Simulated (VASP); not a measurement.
# CrB2 (P6/mmm) in VASP: settings compared, part 3 of 3

VASP 6.6.1. The steps go on from the part before.

**6. Relaxation of cell and atoms, PBEsol+D3(BJ), collinear spin, ferromagnetic start**

This run uses another cell than the first one, of 7.82 Å³/atom.

INCAR

```
SYSTEM = CrB2
ALGO = Normal
EDIFF = 1E-6
EDIFFG = -0.01
ENCUT = 600
GGA = PS
IBRION = 2
ISIF = 3
ISMEAR = 1
ISPIN = 2
IVDW = 12
LASPH = .TRUE.
LCHARG = .FALSE.
LMAXMIX = 4
LORBIT = 11
LREAL = .FALSE.
LWAVE = .FALSE.
MAGMOM = 3 0 0
NELM = 150
NSW = 80
PREC = Accurate
SIGMA = 0.1
```

KPOINTS

```
k-points
0
G
  10 10 8
  0 0 0
```

POSCAR

```
CrB2
1.0
    2.9700000000      0.0000000000      0.0000000000
   -1.4850000000      2.5720954500      0.0000000000
    0.0000000000      0.0000000000      3.0700000000
Cr B
1 2
Direct
    0.0000000000      0.0000000000      0.0000000000
    0.3333333300      0.6666666700      0.5000000000
    0.6666666700      0.3333333300      0.5000000000
```

Potentials or basis: VASP PAW PBE potentials, release 64 (Cr_pv, B).

Started as:

```console
$ cat potpaw_PBE.64/Cr_pv/POTCAR potpaw_PBE.64/B/POTCAR > POTCAR
$ mpirun -np 1 vasp_std > vasp.out
```

OUTCAR:

```text
SYSTEM = CrB2
   EDIFF = 1E-6
   EDIFFG = -0.01
   ENCUT = 600
   GGA = PS
   IBRION = 2
   ISIF = 3
   ISMEAR = 1
   ISPIN = 2
   IVDW = 12
   LASPH = .TRUE.
   LORBIT = 11
   LREAL = .FALSE.
   NELM = 150
   NSW = 80
   PREC = Accurate
 IVDW          = 12

 ion  position               nearest neighbor table
   1  0.000  0.000  0.000-   2 2.30   3 2.30   2 2.30   3 2.30   3 2.30   3 2.30   2 2.30   2 2.30
                             3 2.30   3 2.30   2 2.30   2 2.30
   2  0.333  0.667  0.500-   3 1.71   3 1.71   3 1.71   1 2.30   1 2.30   1 2.30   1 2.30   1 2.30
                             1 2.30
   3  0.667  0.333  0.500-   2 1.71   2 1.71   2 1.71   1 2.30   1 2.30   1 2.30   1 2.30   1 2.30
                             1 2.30

  LATTYP: Found a hexagonal cell.
 ALAT       =     2.9700000000
 C/A-ratio  =     1.0336700337

  Lattice vectors:

 A1 = (   2.9700000000,   0.0000000000,   0.0000000000)
 A2 = (  -1.4850000000,   2.5720954500,   0.0000000000)
 A3 = (   0.0000000000,   0.0000000000,   3.0700000000)

Analysis of symmetry for initial positions (statically):
=====================================================================
 Subroutine PRICEL returns:
 Original cell was already a primitive cell.

 Routine SETGRP: Setting up the symmetry group for a
 hexagonal supercell.

 Subroutine GETGRP returns: Found 24 space group operations
 (whereof 24 operations were pure point group operations)
 out of a pool of 24 trial point group operations.

The static configuration has the point symmetry D_6h.

Analysis of symmetry for dynamics (positions and initial velocities):
=====================================================================
 Subroutine PRICEL returns:
 Original cell was already a primitive cell.

 Routine SETGRP: Setting up the symmetry group for a
 hexagonal supercell.

 Subroutine GETGRP returns: Found 24 space group operations
 (whereof 24 operations were pure point group operations)
 out of a pool of 24 trial point group operations.

The dynamic configuration has the point symmetry D_6h.

Analysis of structural, dynamic, and magnetic symmetry:
=====================================================================
 Subroutine PRICEL returns:
 Original cell was already a primitive cell.

 Routine SETGRP: Setting up the symmetry group for a
 hexagonal supercell.

 Subroutine GETGRP returns: Found 24 space group operations
 (whereof 24 operations were pure point group operations)
 out of a pool of 24 trial point group operations.

The overall configuration has the point symmetry D_6h.

 Subroutine INISYM returns: Found 24 space group operations
 (whereof 24 operations are pure point group operations),
 and found     1 'primitive' translations

----------------------------------------------------------------------------------------

                                     Primitive cell

  volume of cell :      23.4521

  direct lattice vectors                    reciprocal lattice vectors
     2.970000000  0.000000000  0.000000000     0.336700337  0.194394030  0.000000000
    -1.485000000  2.572095450  0.000000000     0.000000000  0.388788060  0.000000000
     0.000000000  0.000000000  3.070000000     0.000000000  0.000000000  0.325732899

  length of vectors
     2.970000000  2.970000001  3.070000000     0.388788060  0.388788060  0.325732899

  position of ions in fractional coordinates (direct lattice)
     0.000000000  0.000000000  0.000000000
     0.333333330  0.666666670  0.500000000
     0.666666670  0.333333330  0.500000000

  ion indices of the primitive-cell ions
[... 85 lines left out ...]
   TEBEG  =    0.0;   TEEND  =   0.0 temperature during run
   PSTRESS=    0.0 pullay stress
   NELECT =      18.0000    total number of electrons
   NUPDOWN=      -1.0000    fix difference up-down
   EMIN   =  10.00;   EMAX   =-10.00  energy-range for DOS
   EFERMI =   0.00;   METHOD = LEGACY
   ISMEAR =     1;   SIGMA  =   0.10  broadening in eV -4-tet -1-fermi 0-gaus
   EFERMI_NEDOS =   21; number of points for ismear=-14 and -15
   IALGO  =     38    algorithm
   IMIX   =      4    mixing-type and parameters
     AMIX     =   0.40;   BMIX     =  1.00
     AMIX_MAG =   1.60;   BMIX_MAG =  1.00
  volume/ion in A,a.u.               =       7.82        52.75
  Fermi-wavevector in a.u.,A,eV,Ry     =   1.498897  2.832504 30.568090  2.246691
  Thomas-Fermi vector in A             =   2.610596
   LORBIT       =     11    0 simple, 1 ext, 2 COOP (PROOUT), +10 PAW based schemes
   GGA     = PS    functional components
   LHFCALC =     F    Hartree Fock is set to
   AEXX    =    0.0000 exact exchange contribution
   IVDW    =    12    specifies the selected vdW correction
   LEPSILON=     F    determine dielectric tensor
   LRPA    =     F    only Hartree local field effects (RPA)
 conjugate gradient relaxation of ions
 spin polarized calculation
 Methfessel and Paxton  Order N= 1 SIGMA  =   0.10
  energy-cutoff  :      600.00
  volume of cell :       23.45
 maximum number of plane-waves:       800
 NGX is ok and might be reduce to    24
   NGX = 11   NGY = 11   NGZ = 13

--------------------------------------- Ionic step        1  -------------------------------------------

 number of electron      17.9999999 magnetization       1.2218018

 Free energy of the ion-electron system (eV)
  ---------------------------------------------------
  ext. energy  EPLUGINS =         0.00000000
  ---------------------------------------------------
  free energy    TOTEN  =       -25.39622190 eV

  energy without entropy =      -25.39594295  energy(sigma->0) =      -25.39612892

------------------------ aborting loop because EDIFF is reached ----------------------------------------

 Edisp (eV)   -0.82845

 E8    (eV) :    -0.5051
[... 108 lines left out ...]
  FREE ENERGIE OF THE ION-ELECTRON SYSTEM (eV)
  ---------------------------------------------------
  free  energy   TOTEN  =       -26.3159935181 eV

  energy  without entropy=      -26.3153958830  energy(sigma->0) =      -26.31579431

[... ionic steps 4 to 9 ...]

--------------------------------------- Ionic step       10  -------------------------------------------

 number of electron      17.9999995 magnetization       0.2143444

------------------------ aborting loop because EDIFF is reached ----------------------------------------
[... 77 lines left out ...]
--------------------------------------- Ionic step       12  -------------------------------------------

 number of electron      17.9999995 magnetization       0.2037349

 Free energy of the ion-electron system (eV)
  ---------------------------------------------------
  ext. energy  EPLUGINS =         0.00000000
  ---------------------------------------------------
  free energy    TOTEN  =       -25.43751252 eV

  energy without entropy =      -25.43822896  energy(sigma->0) =      -25.43775134

 E-fermi :  11.7287     XC(G=0): -13.7724

 val. band max:       11.7242616214   @ k =   0.0000   0.0000   0.3750
 cond. band min:      11.7287834879   @ k =   0.4000   0.1000   0.2500
 fundamental gap:      0.0045218665
 Fermi energy:        11.7287388514

 spin component 1

 k-point     1 :       0.0000    0.0000    0.0000
  band No.  band energies     occupation
      1     -32.0868      1.00000
      2     -31.8981      1.00000
      3     -31.8981      1.00000
      4      -3.9035      1.00000
      5       6.9046      1.00000
      6       6.9046      1.00000
      7       7.7681      1.00000
      8       9.5807      1.00000
      9      11.2681      1.00000
     10      11.2681      1.00000
     11      14.3944      0.00000
     12      14.3944      0.00000
     13      16.2427      0.00000
     14      16.2427      0.00000
[... 403 lines left out ...]
      4       0.0077      1.00000
      5       1.4887      1.00000
      6       5.5744      1.00000
      7       7.5515      1.00000
      8       8.1964      1.00000
      9      11.0140      1.00000
     10      11.7650      0.21469
     11      12.1305     -0.00000
     12      15.5332      0.00000
     13      16.9000      0.00000
     14      18.3962      0.00000
     15      19.6624      0.00000

 [... further k-points ...]

 spin component 2

 k-point     1 :       0.0000    0.0000    0.0000
  band No.  band energies     occupation
      1     -31.9464      1.00000
      2     -31.6577      1.00000
      3     -31.6577      1.00000
      4      -3.8866      1.00000
      5       6.9947      1.00000
      6       6.9947      1.00000
      7       7.9131      1.00000
      8       9.5870      1.00000
      9      11.3951      1.00001
     10      11.3951      1.00001
     11      14.5473      0.00000
     12      14.5473      0.00000
     13      16.2631      0.00000
     14      16.2631      0.00000
[... 449 lines left out ...]
  FREE ENERGIE OF THE ION-ELECTRON SYSTEM (eV)
  ---------------------------------------------------
  free  energy   TOTEN  =       -26.3418944122 eV

  energy  without entropy=      -26.3426108468  energy(sigma->0) =      -26.34213322

 reached required accuracy - stopping structural energy minimisation

 total charge

# of ion       s       p       d       tot
------------------------------------------
    1        0.302   6.421   4.520  11.243
    2        0.690   1.385   0.000   2.075
    3        0.690   1.385   0.000   2.075
--------------------------------------------------
tot          1.683   9.190   4.520  15.393

 magnetization (x)

# of ion       s       p       d       tot
------------------------------------------
    1        0.000   0.001   0.197   0.199
    2       -0.000   0.000   0.000  -0.000
    3       -0.000   0.000   0.000  -0.000
--------------------------------------------------
tot         -0.000   0.002   0.197   0.199
```

OSZICAR:

```text
N       E                     dE             d eps       ncg     rms          rms(c)
DAV:   1     0.129624188006E+03    0.12962E+03   -0.10399E+04  4208   0.140E+03
DAV:   2    -0.256190987277E+02   -0.15524E+03   -0.14908E+03  4312   0.363E+02
[... 129 lines left out ...]
DAV:   1    -0.254383600364E+02    0.44243E-03   -0.13174E-02  4333   0.157E+00    0.280E-01
DAV:   2    -0.254381053963E+02    0.25464E-03   -0.67920E-03  4559   0.122E+00    0.205E-01
DAV:   3    -0.254375262910E+02    0.57911E-03   -0.16129E-03  4703   0.581E-01    0.333E-02
DAV:   4    -0.254375142174E+02    0.12074E-04   -0.44453E-05  4770   0.567E-02    0.144E-02
DAV:   5    -0.254375125455E+02    0.16720E-05   -0.15995E-06  3860   0.147E-02    0.874E-03
DAV:   6    -0.254375125239E+02    0.21613E-07   -0.33574E-07  2205   0.705E-03
  12 F= -.26341894E+02 E0= -.26342133E+02  d E =-.503224E-04  mag=     0.2040
```

CONTCAR:

```text
CrB2
   1.00000000000000
     2.9576491410118351    0.0000000000000000   -0.0000000000000000
    -1.4788245705059175    2.5613992923463029   -0.0000000000000000
     0.0000000000000000    0.0000000000000000    2.8390026120090814
  Cr              B
     1     2
Direct
     0.0000000000000000    0.0000000000000000    0.0000000000000000
     0.3333333300000021    0.6666666699999979    0.5000000000000000
     0.6666666699999979    0.3333333300000021    0.5000000000000000

  0.00000000E+00  0.00000000E+00  0.00000000E+00
  0.00000000E+00  0.00000000E+00  0.00000000E+00
  0.00000000E+00  0.00000000E+00  0.00000000E+00
```

It took 4 min on 1 thread of AMD EPYC 9R45 (Zen 5), shared host; peak memory 0.18 GiB.

What came out:

```yaml
Free_energy: -26.3419 eV
Relaxed_volume: 7.17 Å³/atom
Relaxed_cell: a = 2.958 Å, b = 2.958 Å, c = 2.839 Å, α = 90.00°, β = 90.00°, γ = 120.00°
Space_group_after_relaxing_to_0.1_Å: P6/mmm (No. 191)
Energy_gained_by_relaxing: 39.1 meV/atom
Ionic_steps: 12
Pressure_after_relaxing: 0.0 GPa
Net_moment: 0.20 μB per cell
Site_moments: Cr +0.20; B -0.00 μB
Valence_electrons_inside_the_program's_atomic_spheres: Cr 11.24; B 2.08
Dispersion_energy_per_atom: -0.301 eV
```

Step by step:
```csv
step,energy change (eV),largest force (eV/Å),pressure (GPa),volume (Å³)
1,0.0000,0.0000,-16.54,23.45
2,-0.0475,0.0000,15.93,20.82
3,-0.0913,0.0000,0.96,21.83
4,-0.0913,0.0000,0.19,21.86
5,-0.1049,0.0000,-0.74,21.80
6,-0.1162,0.0000,-1.75,21.67
7,-0.1155,0.0000,2.90,21.33
8,-0.1170,0.0000,0.16,21.52
9,-0.1172,0.0000,0.39,21.49
10,-0.1172,0.0000,0.47,21.48
11,-0.1171,0.0000,-0.65,21.54
12,-0.1172,0.0000,0.03,21.51
```

Final structure:
```xyz
3
Lattice="2.9576 0.0000 0.0000 -1.4788 2.5614 0.0000 0.0000 0.0000 2.8390" Properties=species:S:1:pos:R:3 pbc="T T T"
Cr    0.0000    0.0000    0.0000
B     0.0000    1.7076    1.4195
B     1.4788    0.8538    1.4195
```

Levels at points of the mesh, in eV from the Fermi level:
Spin up:
```csv
k point,band 5,band 6,band 7,band 8,band 9,band 10,band 11,band 12,band 13,band 14
"(0.00, 0.00, 0.00)",-4.82,-4.82,-3.96,-2.15,-0.46,-0.46,2.67,2.67,4.51,4.51
"(0.50, 0.00, 0.00)",-11.11,-4.86,-4.30,-4.05,-0.83,-0.07,0.50,3.90,6.27,6.67
"(0.00, 0.00, 0.50)",-9.79,-2.81,-2.81,-1.79,-1.79,-1.54,-1.54,0.35,5.57,6.67
"(0.50, 0.00, 0.50)",-8.81,-6.58,-5.75,-5.16,0.19,0.40,2.84,3.04,3.74,5.20
```
Spin down:
```csv
k point,band 5,band 6,band 7,band 8,band 9,band 10,band 11,band 12,band 13,band 14
"(0.00, 0.00, 0.00)",-4.73,-4.73,-3.82,-2.14,-0.33,-0.33,2.82,2.82,4.53,4.53
"(0.50, 0.00, 0.00)",-11.10,-4.84,-4.16,-3.98,-0.71,0.17,0.71,3.90,6.33,6.96
"(0.00, 0.00, 0.50)",-9.76,-2.72,-2.72,-1.58,-1.58,-1.53,-1.53,0.54,5.57,6.96
"(0.50, 0.00, 0.50)",-8.80,-6.54,-5.66,-5.14,0.44,0.62,2.95,3.13,3.91,5.21
```

Caveat: the PAW data sets were made with another functional, which shifts forces and pressure a little.

**7. Summary**

| task | level | cell | cutoff (eV) | gap on the mesh (eV) | pressure (GPa) | moment (μB) | relaxed volume (Å³/atom) |
| --- | --- | --- | --- | --- | --- | --- | --- |
| single point | PBEsol+D3(BJ) | a = 2.948, b = 2.948, c = 2.865 Å, angles 90.0, 90.0, 120.0°, 3 atoms | 520 | none | 0.3 | 0.40 | - |
| single point | PBEsol | a = 2.963, b = 2.963, c = 2.901 Å, angles 90.0, 90.0, 120.0°, 3 atoms | 520 | none | 0.4 | 0.48 | - |
| single point | r2SCAN+D4 | a = 2.972, b = 2.972, c = 3.041 Å, angles 90.0, 90.0, 120.0°, 3 atoms | 520 | none | 0.5 | 2.01 | - |
| relaxation of cell and atoms | PBEsol | relaxed from a = 2.970, b = 2.970, c = 3.070 Å, angles 90.0, 90.0, 120.0°, 3 atoms | 600 | none | 0.1 | 0.48 | 7.35 |
| relaxation of cell and atoms | PBEsol+D3(BJ) | relaxed from a = 2.970, b = 2.970, c = 3.070 Å, angles 90.0, 90.0, 120.0°, 3 atoms | 600 | none | 0.0 | 0.20 | 7.17 |

Alike in all rows: potentials or basis VASP PAW PBE potentials, release 64 (Cr_pv, B); spin collinear, ferromagnetic start; k mesh 10 × 10 × 8; smearing methfessel-paxton 0.1 eV.

Caveats: the PAW data sets were made with another functional, which shifts forces and pressure a little; a cell with one magnetic atom can't hold antiferromagnetic order, which such compounds often take (at least some runs); an empty level that is flat over the whole mesh can mark a ghost state of the potentials, or a narrow d or f band (at least some runs).

Absolute energies hang on the potentials; compare differences alone.

The gap in the log of VASP goes by the Fermi energy; the results here count the filled bands.